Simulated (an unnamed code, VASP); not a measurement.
# Cross-check of SnSb between VASP and the unnamed code, part 2 of 2

One calculation is typed for both programs; each brings its own data sets. How far apart do they land? The cell is taken from a series of runs on this material, whose earlier steps may have relaxed, scaled, displaced or heated it; both programs get it as it stands.

VASP 6.6.1 and the unnamed code.

So far: Set-up; VASP: zone-centre phonons, PBEsol.

**3. The unnamed code: zone-centre phonons, PBEsol**

Level of this step: the unnamed code beside VASP: Kohn-Sham DFT, plane waves, PBEsol (unnamed code).

The unnamed code runs on its PAW soft_1 files.

The same cell, functional, mesh and smearing now go to the unnamed code, which takes its cutoff from its data sets.

File input.yaml:

```yaml
crystal:
  lattice:
    - [5.1393917122, 0.0, 0.0]
    - [0.0, 5.1393917122, 0.0]
    - [0.0, 0.0, 4.1710426242]
  atoms:
    - { symbol: Sn, position: [0.0, 0.0, 0.5] }
    - { symbol: Sn, position: [0.5, 0.5, 0.5] }
    - { symbol: Sb, position: [0.0, 0.5, 0.8862285563] }
    - { symbol: Sb, position: [0.5, 0.0, 0.1137714437] }
kpoints:
  mp_grid: { grid: [8, 8, 10] }
hamiltonian:
  xc: pbesol
  pseudopotentials: { kind: paw, paw: { folder: soft_1 }, xc_functional: pbe }
scf:
  occupations: { method: methfessel_paxton, width: 0.2 }
output:
  eigenvalues: true
phonons:
  method: dfpt
```

Run with:

```bash
dft run input.yaml --threads 4 --pin off --max-ram 10240MiB --backend cpu --events-out ev --progress --plain --runs-dir out
```

Numbers of over 12 decimals in the logs are rounded to 6 here.

Output:

```text
zone centre: on kpoints.mp_grid the ground state, and the responses unless they are solved on pairs of k-points, stand on 150 of the mesh's 640 k-points, reduced under 4 symmetry operations, with k and −k counted as one. Each operation leaves every solved displacement unchanged or reverses it
Engine: dft, aarch64-unknown-linux-gnu
Pseudopotentials: kind: paw
Pseudopotential: Sn, paw, valence charge 14, recommended cutoff 420 eV (normal), soft_1/Sn.paw
Pseudopotential: Sb, paw, valence charge 15, recommended cutoff 420 eV (normal), soft_1/Sb.paw
Functional definition: PBEsol
  exchange = pbesol_x
  correlation = pbesol_c
Crystal: 4 atoms, lattice volume = 110.171 Å³
Basis set: ecut = 420 eV, 2117 PW (Γ), exchange–correlation on 72×72×60 points (8 copies of the dense FFT grid, shifted against one another)
Bands: 35, of which v1, the nominal top of the filled ones, is band 29 counted from 1 (28 counted from 0)
Symmetry: 16 space group operations
k-points: 150 of 640 (irreducible under 4 space group operations, time reversal used)
Non-local potential: Sn, projectors of the file, l = 0: 2, l = 1: 2, l = 2: 2, l = 3: 1
Non-local potential: Sb, projectors of the file, l = 0: 2, l = 1: 2, l = 2: 2, l = 3: 1
PAW form: soft (Blöchl's): semilocal exchange-correlation on the pseudo side does not see the compensation charge
PAW frozen core: Sn, regenerated for the run's functional, and the local potential with it (the file was generated under x = pbe(κ = 0.804, μ = 0.219515), c = pbe(β = 0.066725))
PAW frozen core: Sb, regenerated for the run's functional, and the local potential with it (the file was generated under x = pbe(κ = 0.804, μ = 0.219515), c = pbe(β = 0.066725))
PAW one-centre angular grid: Sn, 590 points (default); XC on 64 Gauss nodes
PAW one-centre angular grid: Sb, 590 points (default); XC on 64 Gauss nodes
Initial density: superposition of atomic densities (chi_scale 0.1, normalization cell, long waves kept (reshape's long-wave potential 0.00 eV rms))
Initial wavefunctions: pseudopotential atomic-orbital guess
Functional: x = pbesol(κ = 0.804, μ = 0.123457), c = pbesol(β = 0.046)
SCF iter   1: F=—  HF=-24716.001580 eV  |F-HF|=—  |Δ(HF+E_count)|=         —  Δρ=1.34e-2  dr2=1.98e-1  ethr=3.10e-3  ⟨swp⟩=7.2  Hψ=22279  notcnv=0
preconditioner: auto → Kerker (q_TF=auto, 2.452 Å⁻¹)  [metal: Δε(μ)=0.062 eV  Ē_g=16.119 eV  σ=0.200 eV  W_gap=0.25  n_scr=30 (ndim 8)  ℏωp=21.8 eV  f_vac=0.000  D(μ)=1.31/eV (n_scr^D=4)]
SCF iter   2: F=—  HF=-24715.965797 eV  |F-HF|=—  |Δ(HF+E_count)|=   3.58e-2  S|Δr|=    0.00e0  Δρ=8.76e-3  dr2=8.55e-2  ethr=3.41e-4  ⟨swp⟩=1.0  Hψ=6450  notcnv=0
SCF iter   3: F=—  HF=-24715.946961 eV  |F-HF|=—  |Δ(HF+E_count)|=   1.88e-2  S|Δr|=    0.00e0  Δρ=1.10e-3  dr2=1.36e-3  ethr=1.47e-4  ⟨swp⟩=3.0  Hψ=9651  notcnv=0
SCF iter   4: F=—  HF=-24715.946662 eV  |F-HF|=—  |Δ(HF+E_count)|=   2.99e-4  S|Δr|=    0.00e0  Δρ=4.50e-4  dr2=2.06e-4  ethr=2.35e-6  ⟨swp⟩=3.0  Hψ=10380  notcnv=0
SCF iter   5: F=—  HF=-24715.946520 eV  |F-HF|=—  |Δ(HF+E_count)|=   1.42e-4  S|Δr|=    0.00e0  Δρ=1.44e-4  dr2=2.94e-5  ethr=3.54e-7  ⟨swp⟩=2.0  Hψ=7932  notcnv=0
SCF iter   6: F=—  HF=-24715.946519 eV  |F-HF|=—  |Δ(HF+E_count)|=   8.83e-7  S|Δr|=    0.00e0  Δρ=4.31e-5  dr2=2.59e-6  ethr=5.08e-8  ⟨swp⟩=2.0  Hψ=7856  notcnv=0
SCF iter   7: F=—  HF=-24715.946517 eV  |F-HF|=—  |Δ(HF+E_count)|=   2.26e-6  S|Δr|=    0.00e0  Δρ=1.11e-5  dr2=1.72e-7  ethr=4.46e-9  ⟨swp⟩=2.0  Hψ=9464  notcnv=0  defer=3
SCF iter   8: F=—  HF=-24715.946516 eV  |F-HF|=—  |Δ(HF+E_count)|=   8.84e-8  S|Δr|=    0.00e0  Δρ=1.83e-6  dr2=5.42e-9  ethr=2.96e-10  ⟨swp⟩=2.0  Hψ=9454  notcnv=0  defer=3
SCF iter   9: F=—  HF=-24715.946516 eV  |F-HF|=—  |Δ(HF+E_count)|=  9.57e-10  S|Δr|=    0.00e0  Δρ=4.93e-7  dr2=4.89e-10  ethr=9.34e-12  ⟨swp⟩=3.0  Hψ=9102  notcnv=0  defer=3
SCF iter  10: F=—  HF=-24715.946516 eV  |F-HF|=—  |Δ(HF+E_count)|=  2.91e-11  S|Δr|=    0.00e0  Δρ=1.71e-7  dr2=4.17e-11  ethr=1.00e-12  ⟨swp⟩=2.6  Hψ=8645  notcnv=0  defer=3
SCF iter  11: F=-24715.946516 eV  HF=-24715.946516 eV  |F-HF|=0.00e0  |Δ(HF+E_count)|=  1.46e-11  S|Δr|=    0.00e0  Δρ=5.49e-8  dr2=2.86e-12  ethr=1.00e-12  ⟨swp⟩=10.8  Hψ=28387  notcnv=0
the search or the solves at the SCF's close seem to have found levels that the self-consistency loop had missed (the run counts 1). By its estimate they hold under 1e-12 electrons; where the run keeps them, the occupations were computed again with them
SCF 1 converged in 11 iterations: F = -24715.946516 eV  dr2 = 2.86e-12
  greatest PAW one-centre occupation: 0.996 electrons in one spin orbital (limit 2), on the Sb atom at site 3 (counted from 0), in its partial waves of l = 2
DFPT response loops at Γ: preconditioner auto → Kerker (q_TF=auto, 2.452 Å⁻¹) (partly filled bands, converged f_vac=0.000); β = 1.00, the filter's whole step (`scf.mixing.beta` (0.50) is not read by the response loops under this deck's `scf.mixing.preconditioner`; to damp them name `kerker` or `kerker_dos`, under which they read `scf.mixing.beta`, and type it under 1.00, their step now; both keys bind the ground state too); Broyden in place of MSR1
SCF converged after 11 iterations
Stability not checked: this state was not tested for a lower state beside it, because cold or Methfessel-Paxton smearing, or corrected tetrahedra, fill the levels in a way that the test cannot read (fill_not_monotonic; see scf.lower_state_search)
Free energy (F): -24715.946516 eV
Harris-Foulkes:  -24715.946516 eV  (|F-HF|=0.00e0)
Internal energy: -24715.946081 eV  (E = F + TS)
E sigma→0 (E₀):  -24715.946408 eV
Entropy (-TS):   -0.000435 eV (-0.109 meV/atom)
Fermi energy:    10.906767 eV
--- Per-component energies (eV) ---
  E_band       = -463.498071
  E_kinetic    = 661.579958
  E_local      = -4971.131133  (includes V_loc(G=0)·N_el)
  E_nonlocal   = 1076.280623
  E_hartree    = 2235.861697
  E_xc         = -446.895684
  E_vxc        = -343.579815  (∫ρ·V_xc dr)
  E_paw        = -17525.202538  (= ΣΔE_a)
  E_vpaw       = -1358.371983  (= ΣTr[D̂ρ^β])
  E_aug_tail   = 0.000843  (compensation charges beyond the density's cutoff)
  E_ewald      = -5747.673235
  E_core_change = 1.233389  (= ΣΔE_core)
  E_smearing   = -0.000435  (= −TS)
  E_closure    = -0.000000  (closes the sum)
  Σ components = -24715.946516   (vs F -24715.946516, Δ=0.00e0)
--- Band table (eV; the first three rows and the last of 150) ---
  k-point 0: bands = [... 25 lower, 6.7110, 9.0801, 10.1240, 10.1240, 11.3359, 13.4784, 14.2505, 14.5964, ... 2 higher]
  k-point 1: bands = [... 25 lower, 6.2362, 9.5713, 10.1492, 10.1492, 10.9945, 12.9077, 13.9208, 13.9208, ... 2 higher]
  k-point 2: bands = [... 25 lower, 6.5129, 10.1440, 10.1440, 10.1575, 10.4791, 11.8413, 12.9631, 12.9631, ... 2 higher]
  k-point 149: bands = [... 25 lower, 6.0596, 6.2194, 6.2194, 13.6291, 13.6291, 14.8081, 14.8081, 15.9436, ... 2 higher]
--- Phonons (Γ-DFPT): 4 representative perturbations + reference, on 150 of 640 k-points (Σ response iterations 12) ---
  k mesh reduced under 4 symmetry operations, with k and −k counted as one. Each operation leaves every solved displacement unchanged or reverses it
  ASR residual: 3.982e-5 → 0.000e0 eV/Å²; symmetrization residual: 6.811e-5 eV/Å²
  ASR residual per site (eV/Å²): 3.21e-5 3.21e-5 3.98e-5 3.98e-5
  Γ frequencies (cm⁻¹): 0.00 0.00 0.00 50.89 50.89 82.81 90.29 107.46 107.46 114.29 114.29 126.78
  non-analytic LO–TO correction: not included (Born effective charges unavailable; polar crystals: no LO–TO splitting at Γ)
```

The job ended after 72 s (4 threads of Arm Neoverse V1, shared host; peak memory 1.9 GiB).

The column dr2 measures how far the density is from self-consistency, as an energy; F and HF (Harris–Foulkes) agree once it is small.

**4. Comparison**

Known differences besides the potentials themselves: the data sets hold 58 valence electrons in the unnamed code (on its PAW soft_1 files) and 38 in VASP; the cutoff is 420 eV in the unnamed code and 500 eV in VASP; the unnamed code makes its cores anew for this functional, VASP keeps those of its PBE data sets. Total energies have different zeros and are not compared.

Both answers:

```tsv
quantity	unnamed code	VASP	difference
optical mode 1 to 2 (cm⁻¹)	50.9	51.1	-0.48 %
optical mode 3 (cm⁻¹)	82.8	82.8	-0.03 %
optical mode 4 (cm⁻¹)	90.3	91.0	-0.77 %
optical mode 5 to 6 (cm⁻¹)	107.5	108.1	-0.61 %
optical mode 7 to 8 (cm⁻¹)	114.3	115.9	-1.39 %
optical mode 9 (cm⁻¹)	126.8	128.1	-1.00 %
```

Modes are paired by rising frequency, not by their patterns, so a pair may set unlike modes beside each other; they are those without the splitting of longitudinal modes.

**5. Results**

| Quantity | Value |
| --- | --- |
| r.m.s. difference of the optical zone-centre modes, each program's sorted by frequency (zone-centre phonons, PBEsol) | 0.96 cm⁻¹ |
| difference in optical mode 7 to 8 (zone-centre phonons, PBEsol) | -1.4 % |

What this shows: The r.m.s. difference of the optical zone-centre modes, each program's sorted by frequency is 0.96 cm⁻¹ (zone-centre phonons, PBEsol). The data sets hold unlike numbers of valence electrons (58 in the unnamed code and 38 in VASP), so part of the differences may come from the potentials. Among the rows given in per cent, the largest difference of the zone-centre phonons, PBEsol pair is in optical mode 7 to 8, -1.4 %. Such differences can come from data sets, numerical settings and the points named under the comparisons, not from the functional's error against experiment.

[Lines on the potential files, build, host, timing and source positions are cut from VASP's logs without a mark.]

[Logs are printed without paths, hosts, clocks, repeated set-up lines and the standing remarks that a program may print on its own settings, such as how far it seeks lower states.]

[Hosts, paths, dates, database ids (printed as entryN), source tags and the programs' standing remarks are cut or masked in the printed files.]

[VASP runs that did not converge can be left out without a line of their own.]
